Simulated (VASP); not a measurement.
# La3InN (Pm-3m) in VASP: further runs

The runs below take La3InN through single point, with PBEsol.

All numbers are computed with VASP 6.6.1; they aren't measurements. Logs are shortened: lines on timing, memory, paths and dates and some standing lists are left out, and cuts for length are marked.

### 1 The cell of the first run

It takes space group Pm-3m (No. 221, cubic). Conventional cell: a = 5.128 Å, b = 5.128 Å, c = 5.128 Å, α = 90.00°, β = 90.00°, γ = 90.00°. La (site symmetry 4/mmm) has 2 N at 2.56 Å within 3.4 Å. Within 4.8 Å of In (site symmetry m-3m) lie 12 La at 3.63 Å and 8 N at 4.44 Å. Within 3.4 Å of N (site symmetry m-3m) lie 6 La at 2.56 Å.

### 2 Single point, PBEsol

File INCAR:

```
PREC = Accurate
ENCUT = 520
EDIFF = 1E-6
ISMEAR = 1
SIGMA = 0.1
LREAL = False
LASPH = True
NELM = 60
ALGO = Normal
ISIF = 2
LWAVE = False
LCHARG = False
GGA = PS
NBANDS = 34
```

File KPOINTS:

```
regular mesh
0
Gamma
  5 5 5
```

File POSCAR:

```
La3InN
1.0
    5.1275000000      0.0000000000      0.0000000000
    0.0000000000      5.1275000000      0.0000000000
    0.0000000000      0.0000000000      5.1275000000
La In N
3 1 1
Direct
    0.5000000000      0.5000000000      0.0000000000
    0.0000000000      0.5000000000      0.5000000000
    0.5000000000      0.0000000000      0.5000000000
    0.0000000000      0.0000000000      0.0000000000
    0.5000000000      0.5000000000      0.5000000000
```

Potentials or basis: VASP PAW PBE potentials, release 64 (La, In_d, N).

Started as:

```bash
$ cat potpaw_PBE.64/La/POTCAR potpaw_PBE.64/In_d/POTCAR potpaw_PBE.64/N/POTCAR > POTCAR
$ mpirun -np 1 vasp_std > vasp.out
```

OUTCAR:

```text
PREC = Accurate
   ENCUT = 520
   EDIFF = 1E-6
   ISMEAR = 1
   LREAL = False
   LASPH = True
   NELM = 60
   ISIF = 2
   GGA = PS

 ion  position               nearest neighbor table
   1  0.500  0.500  0.000-   5 2.56   5 2.56   4 3.63   2 3.63   2 3.63   3 3.63   3 3.63   3 3.63
                             4 3.63   3 3.63   2 3.63   4 3.63   2 3.63   4 3.63
   2  0.000  0.500  0.500-   5 2.56   5 2.56   4 3.63   1 3.63   1 3.63   4 3.63   3 3.63   4 3.63
                             4 3.63   1 3.63   3 3.63   3 3.63   1 3.63   3 3.63
   3  0.500  0.000  0.500-   5 2.56   5 2.56   4 3.63   1 3.63   1 3.63   4 3.63   1 3.63   2 3.63
                             2 3.63   1 3.63   2 3.63   4 3.63   4 3.63   2 3.63
   4  0.000  0.000  0.000-   1 3.63   2 3.63   3 3.63   2 3.63   3 3.63   1 3.63   2 3.63   2 3.63
                             1 3.63   3 3.63   3 3.63   1 3.63
   5  0.500  0.500  0.500-   1 2.56   2 2.56   3 2.56   1 2.56   3 2.56   2 2.56

  LATTYP: Found a simple cubic cell.
 ALAT       =     5.1275000000

  Lattice vectors:

 A1 = (   5.1275000000,   0.0000000000,   0.0000000000)
 A2 = (   0.0000000000,   5.1275000000,   0.0000000000)
 A3 = (   0.0000000000,   0.0000000000,   5.1275000000)

Analysis of symmetry for initial positions (statically):
=====================================================================
 Subroutine PRICEL returns:
 Original cell was already a primitive cell.

 Routine SETGRP: Setting up the symmetry group for a
 simple cubic supercell.

 Subroutine GETGRP returns: Found 48 space group operations
 (whereof 48 operations were pure point group operations)
 out of a pool of 48 trial point group operations.

The static configuration has the point symmetry O_h .

Analysis of symmetry for dynamics (positions and initial velocities):
=====================================================================
 Subroutine PRICEL returns:
 Original cell was already a primitive cell.

 Routine SETGRP: Setting up the symmetry group for a
 simple cubic supercell.

 Subroutine GETGRP returns: Found 48 space group operations
 (whereof 48 operations were pure point group operations)
 out of a pool of 48 trial point group operations.

The dynamic configuration has the point symmetry O_h .

 Subroutine INISYM returns: Found 48 space group operations
 (whereof 48 operations are pure point group operations),
 and found     1 'primitive' translations

----------------------------------------------------------------------------------------

                                     Primitive cell

  volume of cell :     134.8084

  direct lattice vectors                    reciprocal lattice vectors
     5.127500000  0.000000000  0.000000000     0.195026816  0.000000000  0.000000000
     0.000000000  5.127500000  0.000000000     0.000000000  0.195026816  0.000000000
     0.000000000  0.000000000  5.127500000     0.000000000  0.000000000  0.195026816

  length of vectors
     5.127500000  5.127500000  5.127500000     0.195026816  0.195026816  0.195026816

  position of ions in fractional coordinates (direct lattice)
     0.500000000  0.500000000  0.000000000
     0.000000000  0.500000000  0.500000000
     0.500000000  0.000000000  0.500000000
     0.000000000  0.000000000  0.000000000
     0.500000000  0.500000000  0.500000000

  ion indices of the primitive-cell ions
   primitive index   ion index
                 1           1
                 2           2
                 3           3
                 4           4
                 5           5

----------------------------------------------------------------------------------------

 KPOINTS: regular mesh

Automatic generation of k-mesh.
 Grid dimensions read from file:
 generate k-points for:    5    5    5

 Generating k-lattice:

  Cartesian coordinates                     Fractional coordinates (reciprocal lattice)
     0.039005363  0.000000000  0.000000000     0.200000000  0.000000000  0.000000000
     0.000000000  0.039005363  0.000000000     0.000000000  0.200000000  0.000000000
     0.000000000  0.000000000  0.039005363     0.000000000  0.000000000  0.200000000

  Length of vectors
     0.039005363  0.039005363  0.039005363

  Shift w.r.t. Gamma in fractional coordinates (k-lattice)
     0.000000000  0.000000000  0.000000000

 Subroutine IBZKPT returns following result:
 ===========================================

 Found     10 irreducible k-points:

 Following reciprocal coordinates:
            Coordinates               Weight
  0.000000  0.000000  0.000000      1.000000
  0.200000  0.000000  0.000000      6.000000
  0.400000  0.000000  0.000000      6.000000
  0.200000  0.200000  0.000000     12.000000
  0.400000  0.200000  0.000000     24.000000
  0.400000  0.400000  0.000000     12.000000
  0.200000  0.200000  0.200000      8.000000
  0.400000  0.200000  0.200000     24.000000
  0.400000  0.400000  0.200000     24.000000
  0.400000  0.400000  0.400000      8.000000
   k-points           NKPTS =     10   k-points in BZ     NKDIM =     10   number of bands    NBANDS=     34
   number of dos      NEDOS =    301   number of ions     NIONS =      5
   total plane-waves  NPLWV =  64000
   dimension x,y,z NGX =    40 NGY =   40 NGZ =   40
   dimension x,y,z NGXF=    80 NGYF=   80 NGZF=   80
   ions per type =               3   1   1
   NGX,Y,Z   is equivalent  to a cutoff of  12.97, 12.97, 12.97 a.u.
   NGXF,Y,Z  is equivalent  to a cutoff of  25.94, 25.94, 25.94 a.u.
 SYSTEM =  unknown system
   PREC   = accura    normal or accurate (medium, high low for compatibility)
   ISTART =      0    job   : 0-new  1-cont  2-samecut
   ICHARG =      2    charge: 1-file 2-atom 10-const
   ISPIN  =      1    spin polarized calculation?
   LNONCOLLINEAR =      F non collinear calculations
   LSORBIT =      F    spin-orbit coupling
   LASPH  =      T    aspherical Exc in radial PAW
   ENCUT  =  520.0 eV  38.22 Ry    6.18 a.u.   9.53  9.53  9.53*2*pi/ulx,y,z
   NELM   =     60;   NELMIN=  2; NELMDL= -5     # of ELM steps
   EDIFF  = 0.1E-05   stopping-criterion for ELM
   LREAL  =      F    real-space projection
   EDIFFG = 0.1E-04   stopping-criterion for IOM
   NSW    =      0    number of steps for IOM
   IBRION =     -1    ionic relax: 0-MD 1-quasi-New 2-CG
   NFREE  =      0    steps in history (QN), initial steepest desc. (CG)
   ISIF   =      2    stress and relaxation
   ISYM   =      2    0-nonsym 1-usesym 2-fastsym
   POTIM  = 0.5000    time-step for ionic-motion
   TEBEG  =    0.0;   TEEND  =   0.0 temperature during run
   PSTRESS=    0.0 pullay stress
   NELECT =      51.0000    total number of electrons
   NUPDOWN=      -1.0000    fix difference up-down
   EMIN   =  10.00;   EMAX   =-10.00  energy-range for DOS
   EFERMI =   0.00;   METHOD = LEGACY
   ISMEAR =     1;   SIGMA  =   0.10  broadening in eV -4-tet -1-fermi 0-gaus
   EFERMI_NEDOS =   21; number of points for ismear=-14 and -15
   IALGO  =     38    algorithm
   IMIX   =      4    mixing-type and parameters
     AMIX     =   0.40;   BMIX     =  1.00
     AMIX_MAG =   1.60;   BMIX_MAG =  1.00
  volume/ion in A,a.u.               =      26.96       181.95
  Fermi-wavevector in a.u.,A,eV,Ry     =   1.184020  2.237474 19.074069  1.401905
  Thomas-Fermi vector in A             =   2.320243
   LORBIT       =      0    0 simple, 1 ext, 2 COOP (PROOUT), +10 PAW based schemes
   GGA     = PS    functional components
   LHFCALC =     F    Hartree Fock is set to
   AEXX    =    0.0000 exact exchange contribution
   IVDW    =     0    specifies the selected vdW correction
   LEPSILON=     F    determine dielectric tensor
   LRPA    =     F    only Hartree local field effects (RPA)
 non-spin polarized calculation
 Methfessel and Paxton  Order N= 1 SIGMA  =   0.10
  energy-cutoff  :      520.00
  volume of cell :      134.81
 maximum number of plane-waves:      3695
 NGX is ok and might be reduce to    40
   NGX = 19   NGY = 19   NGZ = 19

 number of electron      50.9999987 magnetization

 Free energy of the ion-electron system (eV)
  ---------------------------------------------------
  ext. energy  EPLUGINS =         0.00000000
  ---------------------------------------------------
  free energy    TOTEN  =       -32.20825560 eV

  energy without entropy =      -32.19917757  energy(sigma->0) =      -32.20522959

 E-fermi :   7.9963     XC(G=0): -10.2039

 val. band max:        7.9671462937   @ k =   0.2000   0.2000   0.2000
 cond. band min:       8.0115622146   @ k =   0.4000   0.2000   0.0000
 fundamental gap:      0.0444159209
 Fermi energy:         7.9962980656

 k-point     1 :       0.0000    0.0000    0.0000
  band No.  band energies     occupation
      1     -24.6302      2.00000
      2     -24.3224      2.00000
      3     -24.3224      2.00000
      4      -8.9463      2.00000
      5      -8.9463      2.00000
      6      -8.9463      2.00000
[... 26 lines left out ...]
     33      10.2145      0.00000
     34      10.2152      0.00000

 k-point     2 :       0.2000    0.0000    0.0000
  band No.  band energies     occupation
      1     -24.6048      2.00000
      2     -24.3482      2.00000
      3     -24.3220      2.00000
      4      -8.9356      2.00000
      5      -8.8861      2.00000
      6      -8.8861      2.00000
[... 26 lines left out ...]
     33      10.1932      0.00000
     34      10.1950      0.00000

 k-point     3 :       0.4000    0.0000    0.0000
  band No.  band energies     occupation
      1     -24.5458      2.00000
      2     -24.4077      2.00000
      3     -24.3213      2.00000
      4      -8.8864      2.00000
      5      -8.7613      2.00000
      6      -8.7613      2.00000
[... 26 lines left out ...]
     33      10.0143      0.00000
     34      10.0237      0.00000

 k-point     4 :       0.2000    0.2000    0.0000
  band No.  band energies     occupation
      1     -24.5811      2.00000
      2     -24.3574      2.00000
      3     -24.3359      2.00000
      4      -9.1415      2.00000
      5      -8.8228      2.00000
      6      -8.6566      2.00000
[... 26 lines left out ...]
     33      10.1818      0.00000
     34      10.1851      0.00000

 k-point     5 :       0.4000    0.2000    0.0000
  band No.  band energies     occupation
      1     -24.5254      2.00000
      2     -24.4077      2.00000
      3     -24.3406      2.00000
      4      -9.2809      2.00000
      5      -8.6872      2.00000
      6      -8.5515      2.00000
[... 26 lines left out ...]
     33      10.0875      0.00000
     34      10.1314      0.00000

 k-point     6 :       0.4000    0.4000    0.0000
  band No.  band energies     occupation
      1     -24.4748      2.00000
      2     -24.4131      2.00000
      3     -24.3837      2.00000
      4      -9.5737      2.00000
      5      -8.7405      2.00000
      6      -8.5067      2.00000
[... 26 lines left out ...]
     33      10.0432      0.00000
     34      10.0699      0.00000

 k-point     7 :       0.2000    0.2000    0.2000
  band No.  band energies     occupation
      1     -24.5595      2.00000
      2     -24.3570      2.00000
      3     -24.3570      2.00000
      4      -9.3615      2.00000
      5      -8.6214      2.00000
      6      -8.6214      2.00000
[... 26 lines left out ...]
     33      10.1611      0.00000
     34      10.1760      0.00000

 k-point     8 :       0.4000    0.2000    0.2000
  band No.  band energies     occupation
      1     -24.5081      2.00000
      2     -24.4076      2.00000
      3     -24.3562      2.00000
      4      -9.5680      2.00000
      5      -8.5850      2.00000
      6      -8.5419      2.00000
[... 26 lines left out ...]
     33      10.1322      0.00000
     34      10.1735      0.00000

 k-point     9 :       0.4000    0.4000    0.2000
  band No.  band energies     occupation
      1     -24.4653      2.00000
      2     -24.4126      2.00000
      3     -24.3912      2.00000
      4      -9.8541      2.00000
      5      -8.7353      2.00000
      6      -8.5464      2.00000
[... 26 lines left out ...]
     33      10.0886      0.00000
     34      10.1404      0.00000

 k-point    10 :       0.4000    0.4000    0.4000
  band No.  band energies     occupation
      1     -24.4416      2.00000
      2     -24.4117      2.00000
      3     -24.4117      2.00000
      4     -10.1596      2.00000
      5      -8.7344      2.00000
      6      -8.7160      2.00000
[... 26 lines left out ...]
     33      10.0654      0.00000
     34      10.1110      0.00000

------------------------ aborting loop because EDIFF is reached ----------------------------------------

  FORCE on cell =-STRESS in cart. coord.  units (eV):
  Direction    XX          YY          ZZ          XY          YZ          ZX
  --------------------------------------------------------------------------------------
  -------------------------------------------------------------------------------------
  Total       -1.9753348     -1.9753348     -1.9753348      0.0000000      0.0000000     -0.0000000
  in kB      -23.4765504    -23.4765504    -23.4765504      0.0000000      0.0000000     -0.0000000
  external PRESSURE =     -23.4765504 kB  Pullay stress =       0.0000000 kB

 VOLUME and BASIS-vectors are now :
 -----------------------------------------------------------------------------
  energy-cutoff  :      520.00
  volume of cell :      134.81
      direct lattice vectors                 reciprocal lattice vectors
     5.127500000  0.000000000  0.000000000     0.195026816  0.000000000  0.000000000
     0.000000000  5.127500000  0.000000000     0.000000000  0.195026816  0.000000000
     0.000000000  0.000000000  5.127500000     0.000000000  0.000000000  0.195026816

 POSITION                                       TOTAL-FORCE (eV/Angst)
 -----------------------------------------------------------------------------------
      2.56375      2.56375      0.00000         0.000000      0.000000      0.000000
      0.00000      2.56375      2.56375         0.000000      0.000000      0.000000
      2.56375      0.00000      2.56375         0.000000      0.000000      0.000000
      0.00000      0.00000      0.00000         0.000000      0.000000      0.000000
      2.56375      2.56375      2.56375         0.000000      0.000000      0.000000
 -----------------------------------------------------------------------------------
    total drift:                                0.000000      0.000000     -0.000000

  FREE ENERGIE OF THE ION-ELECTRON SYSTEM (eV)
  ---------------------------------------------------
  free  energy   TOTEN  =       -32.2082555971 eV

  energy  without entropy=      -32.1991775695  energy(sigma->0) =      -32.20522959
```

Run time: 76 s. Hardware: 1 thread of Intel Xeon Platinum 8175M at 2.50GHz (Skylake/Cascade Lake), shared host; peak memory 0.27 GiB.

What came out:

* Free energy: -32.2083 eV
* Pressure: -2.3 GPa

Levels at points of the mesh, in eV from the Fermi level:
```tsv
k point	band 23	band 24	band 25	band 26	band 27	band 28
(0.00, 0.00, 0.00)	-0.77	-0.77	-0.73	-0.73	-0.73	0.96
```

Caveat: the PAW data sets were made with another functional, which shifts forces and pressure a little; spin-orbit coupling is left out, which moves the levels of the heavy elements.

(Part 1 of 2 ends here.)
